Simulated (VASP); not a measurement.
# Ba2NCl (P1) in VASP: a series of runs, part 2 of 2

VASP 6.6.1.

### Step 3. Single point, PBEsol

INCAR

```
SYSTEM = Ba2NCl
ALGO = Normal
EDIFF = 1E-7
ENCUT = 520
GGA = PS
ISIF = 2
ISMEAR = -1
LASPH = .True.
LCHARG = .False.
LREAL = Auto
LWAVE = .False.
NBANDS = 78
NELM = 100
PREC = Accurate
SIGMA = 0.0689
```

KPOINTS

```
Automatic mesh
0
Gamma
  2 2 2
  0.5 0.5 0.5
```

POSCAR

```
Ba2NCl
1.0
    4.1596299776     -7.2046904619      0.0000000000
   -4.1596299776     -7.2046904619      0.0000000000
    0.0000000000     -4.8031269746     -7.6985915752
Ba N Cl
8 4 4
Direct
    0.7206173300      0.7397498010      0.3134892891
    0.2360124518      0.7326414816      0.3000208515
    0.7364621683      0.2293954313      0.2859682811
    0.2280969196      0.2395445725      0.2988660949
    0.2883715341      0.2581484132      0.6830437683
    0.7613651356      0.2687278070      0.7008674181
    0.2554716614      0.7890345052      0.6956208740
    0.7652814373      0.7673070982      0.6782693885
   -0.0152668566      0.0369111018      0.4896185183
    0.5499092601      0.0219180657      0.4763621974
   -0.0214501266      0.4917496079      0.5001097879
    0.4687527529      0.5490103724      0.4871833976
    0.4460417668      0.5476524875     -0.0228410610
    0.0188093140      0.5041060858     -0.0017110922
    0.4965557175      0.0064969836      0.0156306512
    0.0036131772     -0.0272710602     -0.0023518588
```

Potentials or basis: VASP PAW PBE potentials, release 64 (Ba_sv, N, Cl).

Run with:

```
cat potpaw_PBE.64/Ba_sv/POTCAR potpaw_PBE.64/N/POTCAR potpaw_PBE.64/Cl/POTCAR > POTCAR
mpirun -np 1 vasp_std > vasp.out
```

Run time: 11 min. Hardware: 1 thread of Intel Xeon 6975P-C (Granite Rapids), shared host; peak memory 0.75 GiB.

The run converged. Its results:

* Free energy: -80.1805 eV
* Pressure: -1.4 GPa
* Largest force: 1.396 eV/Å
* Band gap on the k mesh: 1.46 eV

Forces in eV/Å, atoms in the order of the input:
```
Ba   0.413  0.368  0.401
Ba  -0.244 -0.024 -0.083
Ba   0.066 -1.169  0.396
Ba  -0.440  0.241 -0.158
Ba  -0.440 -0.342  0.045
Ba   0.069  0.105  0.549
Ba   0.028  0.838  0.657
Ba   0.287 -0.621 -0.350
N    0.321  0.071 -0.085
N   -0.471  1.063 -0.774
N    0.242 -0.452 -0.185
N    0.112  0.254 -0.516
Cl   0.617 -0.415 -0.350
Cl  -0.086  0.190  0.192
Cl   0.007  0.225  0.267
Cl  -0.479 -0.334 -0.007
```

Stress tensor (GPa, compression positive):
```
-1.58 -0.24 -0.26
-0.24 -1.27 -0.04
-0.26 -0.04 -1.50
```

Levels at points of the mesh, in eV from the valence-band top:
```
           k point  band 60  band 61  band 62  band 63  band 64  band 65  band 66  band 67  band 68  band 69
(0.25, 0.25, 0.25)    -0.19    -0.16    -0.11    -0.06    -0.01     1.53     1.55     1.65     2.22     2.71
```

Caveat: the atoms stand as in a frame of molecular dynamics; the PAW data sets were made with another functional, which shifts forces and pressure a little; spin-orbit coupling is left out, which moves the levels of the heavy elements; a shifted mesh leaves out Γ, where band edges can lie.

### Step 4. Single point, PBEsol

INCAR

```
SYSTEM = Ba2NCl
PREC = Accurate
ENCUT = 520
EDIFF = 1E-7
ISMEAR = -1
SIGMA = 0.0689
LREAL = Auto
LASPH = .TRUE.
NELM = 100
ALGO = Normal
ISIF = 2
LWAVE = .FALSE.
LCHARG = .FALSE.
GGA = PS
NBANDS = 78
```

KPOINTS is that of step 3.

POSCAR

```
Ba2NCl
1.0
    4.1596299776     -7.2046904619      0.0000000000
   -4.1596299776     -7.2046904619      0.0000000000
    0.0000000000     -4.8031269746     -7.6985915752
Ba N Cl
8 4 4
Direct
    0.7165847162      0.7410686248      0.3125011863
    0.2399116497      0.7268388550      0.3085146129
    0.7422587351      0.2310274449      0.2862181970
    0.2151848552      0.2382015659      0.3044591958
    0.3052605299      0.2506883681      0.6747921291
    0.7604004537      0.2757821076      0.6971221876
    0.2379528117      0.7898146389      0.7093363697
    0.7722215206      0.7831655229      0.6747743336
   -0.0154525228      0.0394249546      0.4909270693
    0.5433408351      0.0280829848      0.4838379804
   -0.0117387203      0.4991694642      0.4796151301
    0.4030302163      0.5859104254      0.5158609807
    0.4579201909      0.5266092333     -0.0088750000
   -0.0047282755      0.5367670046      0.0017494109
    0.4933700081     -0.0021894553      0.0237077131
    0.0018904699     -0.0062018364      0.0084853183
```

Potentials or basis: VASP PAW PBE potentials, release 64 (Ba_sv, N, Cl).

Run with:

```
cat potpaw_PBE.64/Ba_sv/POTCAR potpaw_PBE.64/N/POTCAR potpaw_PBE.64/Cl/POTCAR > POTCAR
mpirun -np 1 vasp_std > vasp.out
```

OUTCAR:

```text
SYSTEM = Ba2NCl
   PREC = Accurate
   ENCUT = 520
   EDIFF = 1E-7
   ISMEAR = -1
   LREAL = Auto
   LASPH = .TRUE.
   NELM = 100
   ISIF = 2
   GGA = PS

 ion  position               nearest neighbor table
   1  0.717  0.741  0.313-  11 2.69  10 2.85  12 2.94  15 3.20  14 3.27  16 3.37   8 3.71   6 3.83
                             7 3.95   2 4.04   3 4.08   4 4.15   4 4.17   3 4.25   2 4.28
   2  0.240  0.727  0.309-  12 2.34  11 2.94   9 3.04  15 3.26  13 3.31  16 3.36   8 3.76   5 3.80
                             7 3.90   1 4.04   4 4.14   3 4.16   3 4.17   4 4.19   1 4.28
[... 1183 lines left out ...]
  in kB       -6.3898458     -8.5873965     -4.2123747     -1.8349495      6.0955178     -1.0266411
  external PRESSURE =      -6.3965390 kB  Pullay stress =       0.0000000 kB

 VOLUME and BASIS-vectors are now :
 -----------------------------------------------------------------------------
  energy-cutoff  :      520.00
  volume of cell :      461.44
      direct lattice vectors                 reciprocal lattice vectors
     4.159629978 -7.204690462  0.000000000     0.120202999 -0.069399234  0.043297963
    -4.159629978 -7.204690462  0.000000000    -0.120202999 -0.069399234  0.043297963
     0.000000000 -4.803126975 -7.698591575     0.000000000  0.000000000 -0.129893889

 POSITION                                       TOTAL-FORCE (eV/Angst)
 -----------------------------------------------------------------------------------
     -0.10184    -12.00292     -2.40582         0.100671     -0.018474      0.023488
     -2.02544     -8.44697     -2.37513        -1.069091      0.837512      0.974817
      2.12653     -8.38697     -2.20348         0.163750     -0.542070      0.584851
     -0.09574     -4.72886     -2.34391        -0.112061     -0.213783      0.253233
      0.22700     -7.24655     -5.19495        -1.103966     -0.248366     -0.538221
      2.01583    -10.81374     -5.36686         0.052476     -0.284184      0.134287
[... 8 lines left out ...]
     -2.09829    -10.85737     -0.18252        -0.023968      0.097227      0.508522
     -4.12597     -7.21438     -0.06532        -0.492622     -0.122567      0.077188
 -----------------------------------------------------------------------------------
    total drift:                               -0.000136      0.001327      0.000223

  FREE ENERGIE OF THE ION-ELECTRON SYSTEM (eV)
  ---------------------------------------------------
  free  energy   TOTEN  =       -79.9007477563 eV

  energy  without entropy=      -79.9007183683  energy(sigma->0) =      -79.90073306
```

OSZICAR:

```text
N       E                     dE             d eps       ncg     rms          rms(c)
DAV:   1     0.985337478325E+03    0.98534E+03   -0.57611E+04  1872   0.145E+03
DAV:   2    -0.496859668327E+01   -0.99031E+03   -0.95173E+03  2612   0.292E+02
DAV:   3    -0.976301045046E+02   -0.92662E+02   -0.91859E+02  2312   0.913E+01
[... 11 lines left out ...]
DAV:  15    -0.799007415700E+02   -0.14871E-04   -0.14088E-04  2496   0.296E-02    0.178E-02
DAV:  16    -0.799007461979E+02   -0.46279E-05   -0.23179E-05  2368   0.138E-02    0.104E-02
DAV:  17    -0.799007475486E+02   -0.13507E-05   -0.45014E-06  2288   0.668E-03    0.396E-03
DAV:  18    -0.799007477105E+02   -0.16185E-06   -0.14683E-06  2080   0.335E-03    0.163E-03
DAV:  19    -0.799007477563E+02   -0.45789E-07   -0.23770E-07  1640   0.149E-03
   1 F= -.79900748E+02 E0= -.79900733E+02  d E =-.293880E-04
```

Run time: 8.7 min. Hardware: 1 thread of Intel Xeon 6975P-C (Granite Rapids), shared host; peak memory 0.76 GiB.

Results:

| Quantity | Value |
| --- | --- |
| Free energy | -79.9007 eV |
| Pressure | -0.6 GPa |
| Largest force | 2.225 eV/Å |
| Band gap on the k mesh | 1.52 eV |

Forces in eV/Å, atoms in the order of the input:
```
Ba   0.101 -0.018  0.023
Ba  -1.069  0.838  0.975
Ba   0.164 -0.542  0.585
Ba  -0.112 -0.214  0.253
Ba  -1.104 -0.248 -0.538
Ba   0.052 -0.284  0.134
Ba  -0.135  0.076  0.102
Ba   0.574 -0.162 -0.318
N   -0.322  0.374 -0.370
N    0.003  0.664 -0.130
N   -0.126  0.007 -0.597
N    2.094 -0.441 -0.610
Cl   0.381 -0.337 -0.043
Cl   0.015  0.314 -0.052
Cl  -0.024  0.097  0.509
Cl  -0.493 -0.123  0.077
```

Caveat: the atoms stand as in a frame of molecular dynamics; the PAW data sets were made with another functional, which shifts forces and pressure a little; spin-orbit coupling is left out, which moves the levels of the heavy elements; a shifted mesh leaves out Γ, where band edges can lie.

### Step 5. The runs side by side

| cell | gap on the mesh (eV) | pressure (GPa) | largest force (eV/Å) |
| --- | --- | --- | --- |
| as given, atomic positions A | 1.37 | -1.8 | 0.92 |
| as given, atomic positions B | 1.46 | -1.4 | 1.40 |
| as given, atomic positions C | 1.52 | -0.6 | 2.23 |

Alike in all rows: task single point; level PBEsol; potentials or basis VASP PAW PBE potentials, release 64 (Ba_sv, N, Cl); no spin polarisation; k mesh 2 × 2 × 2, shifted; cutoff (eV) 520; smearing fermi-dirac 0.0689 eV.

Caveats: the atoms stand as in a frame of molecular dynamics; the PAW data sets were made with another functional, which shifts forces and pressure a little; spin-orbit coupling is left out, which moves the levels of the heavy elements; a shifted mesh leaves out Γ, where band edges can lie.

Total energies depend on the potentials used, so only differences within one code and one set of settings carry meaning.
